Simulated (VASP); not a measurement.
# Ta3Au (Pm-3n) in VASP: single point with r2SCAN

Aim: the single point of Ta3Au with r2SCAN.

All numbers are computed with VASP 6.6.1; they aren't measurements. Logs are shortened: lines on timing, memory, paths and dates and some standing lists are left out, and cuts for length are marked.

## 1. The cell of the first run

The structure is cubic, space group Pm-3n (No. 223). Conventional cell: a = 5.267 Å, b = 5.267 Å, c = 5.267 Å, α = 90.00°, β = 90.00°, γ = 90.00°. Ta (site symmetry -4m2) has 10 Ta at 2.63 to 3.23 Å and 4 Au at 2.94 Å within 3.5 Å. Au (site symmetry m-3) has 12 Ta at 2.94 Å within 3.9 Å.

## 2. Single point, r2SCAN

POSCAR reads:

```
Ta3Au
1.0
    5.2669140000      0.0000000000      0.0000000000
    0.0000000000      5.2669140000      0.0000000000
    0.0000000000      0.0000000000      5.2669140000
Ta Au
6 2
Direct
    0.2500000000      0.0000000000      0.5000000000
    0.5000000000      0.7500000000      0.0000000000
    0.7500000000      0.0000000000      0.5000000000
    0.5000000000      0.2500000000      0.0000000000
    0.0000000000      0.5000000000      0.7500000000
    0.0000000000      0.5000000000      0.2500000000
    0.0000000000      0.0000000000      0.0000000000
    0.5000000000      0.5000000000      0.5000000000
```

INCAR.step1 reads:

```
PREC = Accurate ; ENCUT = 520
ISMEAR = -1 ; SIGMA = 0.1
LREAL = False ; LASPH = True
NELM = 60 ; NBANDS = 54
GGA = PE ; ALGO = Normal
EDIFF = 1E-4 ; LWAVE = True
LCHARG = False
```

INCAR.step2 reads:

```
PREC = Accurate ; ENCUT = 520
EDIFF = 1E-6 ; ISMEAR = -1
SIGMA = 0.1 ; LREAL = False
LASPH = True ; NELM = 60
ALGO = Normal ; ISIF = 2
LWAVE = False ; LCHARG = True
METAGGA = R2SCAN ; LMIXTAU = True
LELF = True ; LVHAR = True
NBANDS = 54 ; ISTART = 1
```

KPOINTS reads:

```
Automatic mesh
0
Gamma
  7 7 7
```

Potentials or basis: VASP PAW PBE potentials, release 64 (Ta_pv, Au).

Launch:

```
$ cat potpaw_PBE.64/Ta_pv/POTCAR potpaw_PBE.64/Au/POTCAR > POTCAR
$ cp INCAR.step1 INCAR
$ mpirun -np 1 vasp_std > vasp.out
$ cp INCAR.step2 INCAR
$ mpirun -np 1 vasp_std > vasp.out
```

OUTCAR:

```text
PREC = Accurate
   ENCUT = 520
   EDIFF = 1E-6
   ISMEAR = -1
   LREAL = False
   LASPH = True
   NELM = 60
   ISIF = 2
   METAGGA = R2SCAN
   ISTART = 1

 ion  position               nearest neighbor table
   1  0.250  0.000  0.500-   3 2.63   3 2.63   8 2.94   7 2.94   8 2.94   7 2.94   4 3.23   2 3.23
                             4 3.23   5 3.23   5 3.23   6 3.23   6 3.23   2 3.23
   2  0.500  0.750  0.000-   4 2.63   4 2.63   8 2.94   8 2.94   7 2.94   7 2.94   1 3.23   1 3.23
                             3 3.23   5 3.23   6 3.23   5 3.23   6 3.23   3 3.23
   3  0.750  0.000  0.500-   1 2.63   1 2.63   8 2.94   7 2.94   8 2.94   7 2.94   4 3.23   2 3.23
                             4 3.23   5 3.23   5 3.23   6 3.23   6 3.23   2 3.23
   4  0.500  0.250  0.000-   2 2.63   2 2.63   8 2.94   8 2.94   7 2.94   7 2.94   3 3.23   1 3.23
                             3 3.23   5 3.23   6 3.23   5 3.23   6 3.23   1 3.23
   5  0.000  0.500  0.750-   6 2.63   6 2.63   8 2.94   7 2.94   7 2.94   8 2.94   3 3.23   4 3.23
                             1 3.23   3 3.23   1 3.23   2 3.23   4 3.23   2 3.23
   6  0.000  0.500  0.250-   5 2.63   5 2.63   8 2.94   7 2.94   7 2.94   8 2.94   3 3.23   4 3.23
                             1 3.23   3 3.23   1 3.23   2 3.23   4 3.23   2 3.23
   7  0.000  0.000  0.000-   1 2.94   2 2.94   3 2.94   4 2.94   5 2.94   6 2.94   1 2.94   3 2.94
                             5 2.94   6 2.94   2 2.94   4 2.94
   8  0.500  0.500  0.500-   1 2.94   2 2.94   3 2.94   4 2.94   5 2.94   6 2.94   2 2.94   4 2.94
                             1 2.94   3 2.94   5 2.94   6 2.94

  LATTYP: Found a simple cubic cell.
 ALAT       =     5.2669140000

  Lattice vectors:

 A1 = (   5.2669140000,   0.0000000000,   0.0000000000)
 A2 = (   0.0000000000,   5.2669140000,   0.0000000000)
 A3 = (   0.0000000000,   0.0000000000,   5.2669140000)

Analysis of symmetry for initial positions (statically):
=====================================================================
 Subroutine PRICEL returns:
 Original cell was already a primitive cell.

 Routine SETGRP: Setting up the symmetry group for a
 simple cubic supercell.

 Subroutine GETGRP returns: Found 48 space group operations
 (whereof 24 operations were pure point group operations)
 out of a pool of 48 trial point group operations.

The static configuration has the point symmetry T_h .
 The point group associated with its full space group is O_h .

Analysis of symmetry for dynamics (positions and initial velocities):
=====================================================================
 Subroutine PRICEL returns:
 Original cell was already a primitive cell.

 Routine SETGRP: Setting up the symmetry group for a
 simple cubic supercell.
[... 122 lines left out ...]
   TEBEG  =    0.0;   TEEND  =   0.0 temperature during run
   PSTRESS=    0.0 pullay stress
   NELECT =      88.0000    total number of electrons
   NUPDOWN=      -1.0000    fix difference up-down
   EMIN   =  10.00;   EMAX   =-10.00  energy-range for DOS
   EFERMI =   0.00;   METHOD = LEGACY
   ISMEAR =    -1;   SIGMA  =   0.10  broadening in eV -4-tet -1-fermi 0-gaus
   EFERMI_NEDOS =   21; number of points for ismear=-14 and -15
   IALGO  =     38    algorithm
   IMIX   =      4    mixing-type and parameters
     AMIX     =   0.40;   BMIX     =  1.00
     AMIX_MAG =   1.60;   BMIX_MAG =  1.00
  volume/ion in A,a.u.               =      18.26       123.25
  Fermi-wavevector in a.u.,A,eV,Ry     =   1.382546  2.612633 26.006619  1.911433
  Thomas-Fermi vector in A             =   2.507227
   LORBIT       =      0    0 simple, 1 ext, 2 COOP (PROOUT), +10 PAW based schemes
   METAGGA = R2SCAN    functional components
   LHFCALC =     F    Hartree Fock is set to
   AEXX    =    0.0000 exact exchange contribution
   IVDW    =     0    specifies the selected vdW correction
   LEPSILON=     F    determine dielectric tensor
   LRPA    =     F    only Hartree local field effects (RPA)
 non-spin polarized calculation
  energy-cutoff  :      520.00
  volume of cell :      146.11
 maximum number of plane-waves:      3950
 NGX is ok and might be reduce to    40
   NGX = 19   NGY = 19   NGZ = 19

 number of electron      87.9999990 magnetization

 Free energy of the ion-electron system (eV)
  ---------------------------------------------------
  ext. energy  EPLUGINS =         0.00000000
  ---------------------------------------------------
  free energy    TOTEN  =      -393.23152129 eV

  energy without entropy =     -392.90347126  energy(sigma->0) =     -393.06749627

 E-fermi :   6.6868     XC(G=0): -13.6410

 val. band max:        6.6796714489   @ k =   0.2857   0.2857   0.0000
 cond. band min:       6.6975493144   @ k =   0.1429   0.1429   0.0000
 fundamental gap:      0.0178778655
 Fermi energy:         6.6867600388

 k-point     1 :       0.0000    0.0000    0.0000
  band No.  band energies     occupation
      1     -29.7964      2.00000
      2     -29.7964      2.00000
      3     -29.6575      2.00000
      4     -29.2172      2.00000
      5     -29.2172      2.00000
      6     -29.2172      2.00000
[... 1129 lines left out ...]
     53       9.6814      0.00000
     54       9.9071      0.00000

------------------------ aborting loop because EDIFF is reached ----------------------------------------

  FORCE on cell =-STRESS in cart. coord.  units (eV):
  Direction    XX          YY          ZZ          XY          YZ          ZX
  --------------------------------------------------------------------------------------
  -------------------------------------------------------------------------------------
  Total       -5.5185035     -5.5185035     -5.5185035      0.0000000      0.0000000     -0.0000000
  in kB      -60.5150254    -60.5150254    -60.5150254      0.0000000      0.0000000     -0.0000000
  external PRESSURE =     -60.5150254 kB  Pullay stress =       0.0000000 kB

 VOLUME and BASIS-vectors are now :
 -----------------------------------------------------------------------------
  energy-cutoff  :      520.00
  volume of cell :      146.11
      direct lattice vectors                 reciprocal lattice vectors
     5.266914000  0.000000000  0.000000000     0.189864501  0.000000000  0.000000000
     0.000000000  5.266914000  0.000000000     0.000000000  0.189864501  0.000000000
     0.000000000  0.000000000  5.266914000     0.000000000  0.000000000  0.189864501

 POSITION                                       TOTAL-FORCE (eV/Angst)
 -----------------------------------------------------------------------------------
      1.31673      0.00000      2.63346        -0.000000     -0.000000     -0.000000
      2.63346      3.95019      0.00000        -0.000000     -0.000000      0.000000
      3.95019      0.00000      2.63346         0.000000      0.000000      0.000000
      2.63346      1.31673      0.00000         0.000000      0.000000     -0.000000
      0.00000      2.63346      3.95019        -0.000000      0.000000     -0.000000
      0.00000      2.63346      1.31673         0.000000     -0.000000      0.000000
      0.00000      0.00000      0.00000         0.000000      0.000000      0.000000
      2.63346      2.63346      2.63346         0.000000      0.000000      0.000000
 -----------------------------------------------------------------------------------
    total drift:                               -0.000000     -0.000000      0.000000

  FREE ENERGIE OF THE ION-ELECTRON SYSTEM (eV)
  ---------------------------------------------------
  free  energy   TOTEN  =      -393.2315212855 eV

  energy  without entropy=     -392.9034712618  energy(sigma->0) =     -393.06749627
```

Wall time 12 min (1 thread of Intel Xeon 8259CL, shared host); peak memory 0.33 GiB.

Results:

```yaml
Free_energy: -393.2315 eV
Pressure: -6.1 GPa
Band_gap_on_the_k_mesh: zero (bands 44 and 45 overlap by 0.41 eV)
```

Caveat: the cell stands under tension; the PAW data sets were made with another functional, which shifts forces and pressure a little; spin-orbit coupling is left out, which moves the levels of the heavy elements.
